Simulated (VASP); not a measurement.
Around P (site symmetry m-3m) lie 8 Ir at 2.40 Å. Ir (site symmetry -43m) is surrounded by 4 P at 2.40 Å. 

```csv
potentials or basis,cell,k mesh,gap on the mesh (eV),pressure (GPa)
"VASP PAW PBE potentials, release 64 (P, W_sv)","Ir replaced by W, lengths x 1.065, strained and moved within the space group",6 × 6 × 6,none,-31.5
"VASP PAW PBE potentials, release 64 (P, Ir)",one atom moved,12 × 12 × 12,none,6.9
"VASP PAW PBE potentials, release 64 (P, Ir)",as given,6 × 6 × 6,none,1.1
"VASP PAW PBE potentials, release 64 (P, W_sv)","Ir replaced by W, lengths x 1.065, strained and moved within the space group",12 × 12 × 12,none,(a)
```

Alike in all rows: task single point; level PBEsol; no spin polarisation; cutoff (eV) 520; smearing gaussian 0.1 eV.

Q: Fill in the values left out.

A: (a) -31.1.

Caveats: the cell as given lies far from equilibrium (some runs); so large a pressure means that the cell lies far from this level's equilibrium, or that cutoff or potentials fall short (some runs); the potentials were made for another functional, which shifts forces and pressure (some runs); the PAW data sets were made with another functional, which shifts forces and pressure a little (some runs).

A k mesh can miss the band edges, and the runs leave out spin-orbit coupling on W.

A gap of «none» marks a metal or a gap under the smearing width.

The runs don't all hold the same shells in valence.

Cost: 4 timed runs behind this (PBEsol single point; inputs of 3 atoms) took 18 s to 4.4 min of wall time each, on one MPI rank of Intel Xeon Platinum 8488C (Sapphire Rapids). Launch command: `mpirun -np 1 vasp_std > vasp.out`. The hosts were shared, so the times are rough.
